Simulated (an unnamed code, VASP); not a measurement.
# Cross-check of KAsF6 between VASP and the unnamed code, part 2 of 2

Aim: how closely do two programs agree when they are given the same cell, functional and k mesh? The cell is taken from a series of runs on this material, whose earlier steps may have relaxed, scaled, displaced or heated it; both programs get it as it stands.

VASP 6.6.1 and the unnamed code.

So far: The structure; the unnamed code: single point, HSE06 with D3(BJ); VASP: single point, HSE06 with D3(BJ).

### 3. VASP: single point, HSE06 with D3(BJ) (continued)

Level of this step: HSE06 with D3(BJ); plane waves and PAW (K_sv, As, F) (VASP).

Numbers of over 12 decimals in the logs are rounded to 6 here.

From OUTCAR (step 3):

```text
ion  position               nearest neighbor table
   1  0.500  0.500  0.500-
   2  0.000  0.000  0.000-   4 1.75   7 1.75   5 1.75   8 1.75   3 1.75   6 1.75
   3  0.275  0.227  0.924-   2 1.75
   4  0.924  0.275  0.227-   2 1.75
   5  0.227  0.924  0.275-   2 1.75
   6  0.725  0.773  0.076-   2 1.75
   7  0.076  0.725  0.773-   2 1.75
   8  0.773  0.076  0.725-   2 1.75

  LATTYP: Found a trigonal (rhomboedric) cell.
 ALAT       =     4.9397182483
 COS(alpha) =    -0.1426093113

 Subroutine GETGRP returns: Found  6 space group operations
 (whereof  6 operations were pure point group operations)

The static configuration has the point symmetry S_6 .

 Found     14 irreducible k-points:

   k-points           NKPTS =     14   k-points in BZ     NKDIM =     64   number of bands    NBANDS=     36

   dimension x,y,z NGX =    40 NGY =   40 NGZ =   40
   dimension x,y,z NGXF=    80 NGYF=   80 NGZF=   80

   ENCUT  =  520.0 eV  38.22 Ry    6.18 a.u.   9.18  9.18  9.18*2*pi/ulx,y,z

   NELECT =      56.0000    total number of electrons

 k-points in reciprocal lattice and weights: Automatic mesh
   0.00000000  0.00000000  0.00000000       0.016
   0.25000000  0.00000000  0.00000000       0.094
   0.50000000  0.00000000  0.00000000       0.047
   0.25000000  0.25000000  0.00000000       0.094
   0.50000000  0.25000000  0.00000000       0.094
   0.50000000  0.00000000 -0.25000000       0.094
  -0.25000000  0.25000000  0.00000000       0.094
   0.50000000  0.50000000  0.00000000       0.047
   0.25000000  0.25000000  0.25000000       0.031
[...]
-0.25000000  0.50000000  0.25000000       0.094
   0.50000000  0.50000000  0.50000000       0.016

  exchange ACFDT corr.  =         0.00000000  see jH, gK, PRB 81, 115126

 average (electrostatic) potential at core
       1 -30.8297       2 -54.0038       3 -72.5706       4 -72.5706       5 -72.5706
       6 -72.5706       7 -72.5706       8 -72.5706

 E-fermi :  -4.6890

 k-point     1 :       0.0000    0.0000    0.0000
  band No.  band energies     occupation
    ...
     24      -5.3519      2.00000
     25      -5.3519      2.00000
     26      -5.1791      2.00000
     27      -5.1791      2.00000
     28      -4.7323      2.00000
     29       2.9813      0.00000
     30       7.7013      0.00000
     31       9.7601      0.00000
     32       9.7601      0.00000
     33       9.7937      0.00000
    ...

 k-point     2 :       0.2500    0.0000    0.0000
  band No.  band energies     occupation
    ...
     24      -5.5770      2.00000
     25      -5.3589      2.00000
     26      -5.1597      2.00000
     27      -5.0788      2.00000
     28      -4.8018      2.00000
     29       3.3937      0.00000
     30       7.6443      0.00000
     31       8.9738      0.00000
     32       9.2385      0.00000
     33       9.7106      0.00000
    ...

 k-point     3 :       0.5000    0.0000    0.0000
  band No.  band energies     occupation
    ...
     24      -5.6828      2.00000
     25      -5.3654      2.00000
     26      -5.1546      2.00000
     27      -5.0023      2.00000
     28      -4.8817      2.00000
     29       3.8544      0.00000
     30       7.4355      0.00000
     31       8.6129      0.00000
     32       9.3615      0.00000
     33       9.3763      0.00000
    ...

 Edisp (eV)   -0.90429

  Total      -1.97679    -1.97679    -1.77047    -0.00000     0.00000    -0.00000
  in kB     -27.20068   -27.20068   -24.36171    -0.00000     0.00000    -0.00000
  external pressure =      -26.25 kB  Pullay stress =        0.00 kB

  energy-cutoff  :      520.00
  volume of cell :      116.44
      direct lattice vectors                 reciprocal lattice vectors
     3.733671115  2.155636023  2.411171854     0.133916455  0.077316701  0.138245365
    -3.733671115  2.155636023  2.411171854    -0.133916455  0.077316701  0.138245365
     0.000000000 -4.311272047  2.411171854     0.000000000 -0.154633403  0.138245365

 POSITION                                       TOTAL-FORCE (eV/Angst)
 -----------------------------------------------------------------------------------
      0.00000      0.00000      3.61676         0.000000      0.000000     -0.000000
      0.00000      0.00000      0.00000        -0.000000     -0.000000     -0.000000
      0.17640     -2.90265      3.43811        -0.035151     -0.281352     -0.217439
      2.42557      1.60410      3.43811         0.261234      0.110234     -0.217439
     -2.60197      1.29856      3.43811        -0.226083      0.171118     -0.217439
     -0.17640      2.90265      3.79541         0.035151      0.281352      0.217439
     -2.42557     -1.60410      3.79541        -0.261234     -0.110234      0.217439
      2.60197     -1.29856      3.79541         0.226083     -0.171118      0.217439
 -----------------------------------------------------------------------------------
    total drift:                                0.000000     -0.000002     -0.000002

  FREE ENERGIE OF THE ION-ELECTRON SYSTEM (eV)
  ---------------------------------------------------
  free  energy   TOTEN  =       -47.3647687037 eV

  energy  without entropy=      -47.3647687037  energy(sigma->0) =      -47.36476870

 total charge
# of ion       s       p       d       tot
------------------------------------------
    1        1.951   5.627   0.008   7.586
    2        0.985   1.255   0.493   2.733
    3        1.755   4.390   0.000   6.145
    4        1.755   4.390   0.000   6.145
    5        1.755   4.390   0.000   6.145
    6        1.755   4.390   0.000   6.145
    7        1.755   4.390   0.000   6.145
    8        1.755   4.390   0.000   6.145
--------------------------------------------------
tot         13.468  33.220   0.501  47.189

[... 3 further parts left out ...]
```

The run ends at a pressure of -2.63 GPa, with forces up to 0.36 eV/Å.

### 4. Comparison

Known differences besides the potentials themselves: exact exchange at q = 0 is treated differently, which shows on coarse meshes; VASP keeps PBE cores, the unnamed code makes them for the functional; fixed occupations in the unnamed code, narrow Gaussian smearing in VASP; the data sets hold 66 valence electrons in the unnamed code (on PAW files that the input asks for by source) and 56 in VASP; the cutoff is 1050 eV in the unnamed code and 520 eV in VASP; VASP takes a coarser grid for exact exchange (PRECFOCK = Fast). Total energies have different zeros and are not compared.

Both answers:

| quantity | unnamed code | VASP | difference |
| --- | --- | --- | --- |
| gap on the k mesh (eV) | 7.799 | 7.714 | +0.085 |

A gap on the mesh is an upper bound, since the band edges may lie between its points.

### 5. Summary of results

```
difference in gap on the k mesh (single point, HSE06 with D3(BJ)) : 0.085 eV
```

**Reading.** The difference in gap on the k mesh is 0.085 eV (single point, HSE06 with D3(BJ)), beyond the 0.08 eV picked in this series as the mark of a large difference. The data sets hold unlike numbers of valence electrons (66 in the unnamed code and 56 in VASP), so part of the differences may come from the potentials. What causes the difference of the single point, HSE06 with D3(BJ) pair stays open here. Such differences can come from data sets, numerical settings and the points named under the comparisons, not from the functional's error against experiment.

Measured cost of the runs behind these results (SCF, HSE06+D3(BJ), KAsF6, 8 atoms, k-mesh 4×4×4), on shared hosts:

| program | cutoff | hardware | wall time |
| --- | --- | --- | --- |
| VASP | 520 eV | 8 MPI ranks of Intel Xeon 6975P-C (Granite Rapids) | not given |
| unnamed code | 1050 eV | 1 × NVIDIA GB200 (shared by up to 2 runs) with 16 threads of Arm Neoverse V2 | 6.2 s |

[Lines on the potential files, build, host, timing and source positions are cut from VASP's logs without a mark.]

[Logs are printed without paths, hosts, clocks, repeated set-up lines and the standing remarks that a program may print on its own settings, such as how far it seeks lower states.]

[Hosts, paths, dates, database ids (printed as entryN), source tags and the programs' standing remarks are cut or masked in the printed files.]

[VASP runs that did not converge can be left out without a line of their own.]
